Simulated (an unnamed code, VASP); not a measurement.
# Cross-check of BN between VASP and the unnamed code, part 2 of 2

Aim: how closely do two programs agree when they are given the same cell, functional and k mesh? The cell is taken from a series of runs on this material, whose earlier steps may have relaxed, scaled, displaced or heated it; both programs get it as it stands.

VASP 6.6.1 and the unnamed code.

So far. Step 2 (VASP: single point, PBE, pair 1): The run ends at a pressure of 36.19 GPa, with forces up to 0.12 eV/Å.

### 6. VASP: single point, PBE, pair 2 (continued)

Level of this step: PBE; plane waves and PAW (N, B) (VASP).

Numbers of over 12 decimals in the logs are rounded to 6 here.

OUTCAR, selected parts (step 6):

```text
  Total        3.7024389      3.7024389      3.5347413      0.0000000      0.0000000      0.0000000
  in kB      264.2118239    264.2118239    252.2446564      0.0000000      0.0000000      0.0000000
  external PRESSURE =     260.2227680 kB  Pullay stress =       0.0000000 kB

 POSITION                                       TOTAL-FORCE (eV/Angst)
 -----------------------------------------------------------------------------------
      0.00000      1.44437      3.62447        -0.000000      0.000000     -0.097291
      1.25086      0.72219      1.55334         0.000000     -0.000000     -0.097291
      0.00000      1.44437      2.07112        -0.000000     -0.000000      0.097291
      1.25086      0.72219      0.00000         0.000000     -0.000000      0.097291
 -----------------------------------------------------------------------------------
    total drift:                               -0.000000      0.000000     -0.000176

  FREE ENERGIE OF THE ION-ELECTRON SYSTEM (eV)
  ---------------------------------------------------
  free  energy   TOTEN  =       -34.7188779574 eV

  energy  without entropy=      -34.7188779574  energy(sigma->0) =      -34.71887796

[... 1 part as in an earlier step ...]

[... 2 further parts left out ...]
[key lines of the parts left out:]
E-fermi :  10.8597
```

The run ends at a pressure of 26.02 GPa, with forces up to 0.097 eV/Å.

### 7. Comparison

Both answers:

| quantity | unnamed code | VASP | difference |
| --- | --- | --- | --- |
| gap on the k mesh (eV) | 5.327 | 5.310 | +0.017 |

A gap on the mesh is an upper bound, since the band edges may lie between its points.

### 8. VASP: single point, PBE, pair 3

With cell and atoms fixed, the geometry can't cause a difference; cores, projectors, grids and the points listed under the comparison can. The cell compared in this pair holds 22.92 Å³, against 22.45 Å³ for the pair before.

Contents of INCAR:

```
SYSTEM = BN
PREC = Accurate
ENCUT = 520
EDIFF = 1E-06
NELM = 120
ISMEAR = 0
SIGMA = 0.01
LREAL = .FALSE.
ALGO = Normal
GGA = PE
NBANDS = 14
LORBIT = 11
LWAVE = .FALSE.
LCHARG = .FALSE.
ISIF = 2
LASPH = .TRUE.
GGA_COMPAT = .FALSE.
EFERMI = MIDGAP
```

Contents of POSCAR:

```
BN
1.0
    2.5189793529      0.0000000000      0.0000000000
   -1.2594896765      2.1815001112      0.0000000000
    0.0000000000      0.0000000000      4.1708179428
N B
2 2
Direct
    0.3333333334      0.6666666668      0.8750000000
    0.6666666668      0.3333333334      0.3750000000
    0.3333333334      0.6666666668      0.5000000000
    0.6666666668      0.3333333334      0.0000000000
```

Contents of KPOINTS:

```
Automatic mesh
0
Gamma
11 11 6
0 0 0
```

PAW data sets: N and B (PBE family, release 64).

On the command line:

```bash
$ mpirun -np 1 vasp_std
```

The program printed:

```text
[... set-up lines as in an earlier step ...]
 entering main loop
       N       E                     dE             d eps       ncg     rms          rms(c)
DAV:   1     0.440665075695E+02    0.44067E+02   -0.86746E+03  1792   0.112E+03
DAV:   2    -0.342706050019E+02   -0.78337E+02   -0.73605E+02  2436   0.253E+02
DAV:   3    -0.368153745689E+02   -0.25448E+01   -0.25355E+01  2488   0.434E+01
DAV:   4    -0.368256748098E+02   -0.10300E-01   -0.10299E-01  1942   0.296E+00
[...]
DAV:  11    -0.347819118578E+02   -0.55503E-05   -0.49979E-05  2332   0.621E-02    0.144E-02
DAV:  12    -0.347819129278E+02   -0.10700E-05   -0.70764E-06  2248   0.259E-02    0.199E-03
DAV:  13    -0.347819130392E+02   -0.11136E-06   -0.18383E-07  1178   0.475E-03
   1 F= -.34781913E+02 E0= -.34781913E+02  d E =0.000000E+00
```

From OUTCAR (step 8):

```text
  Total        2.4525718      2.4525717      2.2792581     -0.0000000      0.0000000      0.0000000
  in kB      171.4475264    171.4475264    159.3320003     -0.0000000      0.0000000      0.0000000
  external PRESSURE =     167.4090177 kB  Pullay stress =       0.0000000 kB

 POSITION                                       TOTAL-FORCE (eV/Angst)
 -----------------------------------------------------------------------------------
     -0.00000      1.45433      3.64947        -0.000000     -0.000000     -0.077017
      1.25949      0.72717      1.56406        -0.000000     -0.000000     -0.077017
     -0.00000      1.45433      2.08541         0.000000      0.000000      0.077017
      1.25949      0.72717      0.00000        -0.000000     -0.000000      0.077017
 -----------------------------------------------------------------------------------
    total drift:                               -0.000000     -0.000000     -0.000185

  FREE ENERGIE OF THE ION-ELECTRON SYSTEM (eV)
  ---------------------------------------------------
  free  energy   TOTEN  =       -34.7819130392 eV

  energy  without entropy=      -34.7819130392  energy(sigma->0) =      -34.78191304

[... 1 part as in an earlier step ...]

[... 2 further parts left out ...]
[key lines of the parts left out:]
E-fermi :  10.6085
```

The run ends at a pressure of 16.74 GPa, with forces up to 0.077 eV/Å.

### 9. The unnamed code: single point, PBE, pair 3

The same cell, functional and mesh now go to the unnamed code, which takes its cutoff from its data sets.

The cell is taken from a series of runs on this material, whose earlier steps may have relaxed, scaled, displaced or heated it; both programs get it as it stands.

Contents of input.yaml:

```yaml
crystal:
  lattice:
    - [2.5189793529, 0.0, 0.0]
    - [-1.2594896765, 2.1815001112, 0.0]
    - [0.0, 0.0, 4.1708179428]
  atoms:
    - { symbol: "N", position: [0.3333333333, 0.6666666667, 0.875] }
    - { symbol: "N", position: [0.6666666667, 0.3333333333, 0.375] }
    - { symbol: B, position: [0.3333333333, 0.6666666667, 0.5] }
    - { symbol: B, position: [0.6666666667, 0.3333333333, 0.0] }
kpoints:
  mp_grid: { grid: [11, 11, 6] }
scf:
  occupations: { method: fixed }
hamiltonian:
  xc: pbe
  pseudopotentials: { kind: paw }
output:
  optics:
    e_range: [0, 14]
    de: 0.05
    sigma: 0.1
    nscf_kmesh: { grid: [12, 12, 5] }
    bands: { spectra_wanted_up_to: 14 }
```

On the command line:

```bash
$ dft run input.yaml --threads 4 --pin off --max-ram 8192MiB --backend cpu --events-out ev --progress --plain --runs-dir out
```

The program printed:

```text
[...]
Crystal: 4 atoms, lattice volume = 22.919 Å³
Basis set: ecut = 420 eV, 451 PW (Γ)
Bands: 12, of which v1, the nominal top of the filled ones, is band 8 counted from 1 (7 counted from 0)
Symmetry: 12 space group operations
[...]
k-points: 64 of 726 (time reversal used)
[...]
Fermi energy:    11.830162 eV
[...]
--- Band table (eV; the first three rows and the last of 64) ---
  k-point 0: bands = [... 4 lower, 9.6512, 11.5760, 11.8302, 11.8302, 20.3672, 20.3672, 20.5744, 21.7622]
  k-point 1: bands = [... 4 lower, 9.7719, 10.6576, 11.6492, 11.6492, 20.5706, 20.5706, 20.9534, 21.7471]
  k-point 2: bands = [... 4 lower, 10.1149, 10.1149, 11.1881, 11.1881, 21.1346, 21.1346, 21.4392, 21.7050]
  k-point 63: bands = [... 4 lower, 4.2635, 4.2635, 8.6902, 8.6902, 21.0512, 21.0512, 22.5258, 22.5258]
[key lines of the parts left out:]
SCF converged after 7 iterations
Free energy (F): -1084.435465 eV
```

Wall time 42 s (4 threads of Intel Xeon at 2.50GHz (Skylake/Cascade Lake), shared host); peak memory 0.55 GiB.

### 10. Differences

Compared:

| quantity | unnamed code | VASP | difference |
| --- | --- | --- | --- |
| gap on the k mesh (eV) | 5.359 | 5.342 | +0.017 |

A gap on the mesh is an upper bound, since the band edges may lie between its points.

### 11. Outcome

```yaml
difference_in_gap_on_the_k_mesh_single_point_pbe_pair_1: 0.018 eV
difference_in_gap_on_the_k_mesh_single_point_pbe_pair_2: 0.017 eV
difference_in_gap_on_the_k_mesh_single_point_pbe_pair_3: 0.017 eV
```

In words: The difference in gap on the k mesh is 0.018 eV (single point, PBE, pair 1), within the 0.08 eV picked in this series as the mark of a large difference. 3 further pairs of this series are not shown here. How closely two codes agree says nothing of how well the functional describes the real material.

[Lines on the potential files, build, host, timing and source positions are cut from VASP's logs without a mark.]

[Logs are printed without paths, hosts, clocks, repeated set-up lines and the standing remarks that a program may print on its own settings, such as how far it seeks lower states.]

[Hosts, paths, dates, database ids (printed as entryN), source tags and the programs' standing remarks are cut or masked in the printed files.]

[VASP runs that did not converge can be left out without a line of their own.]
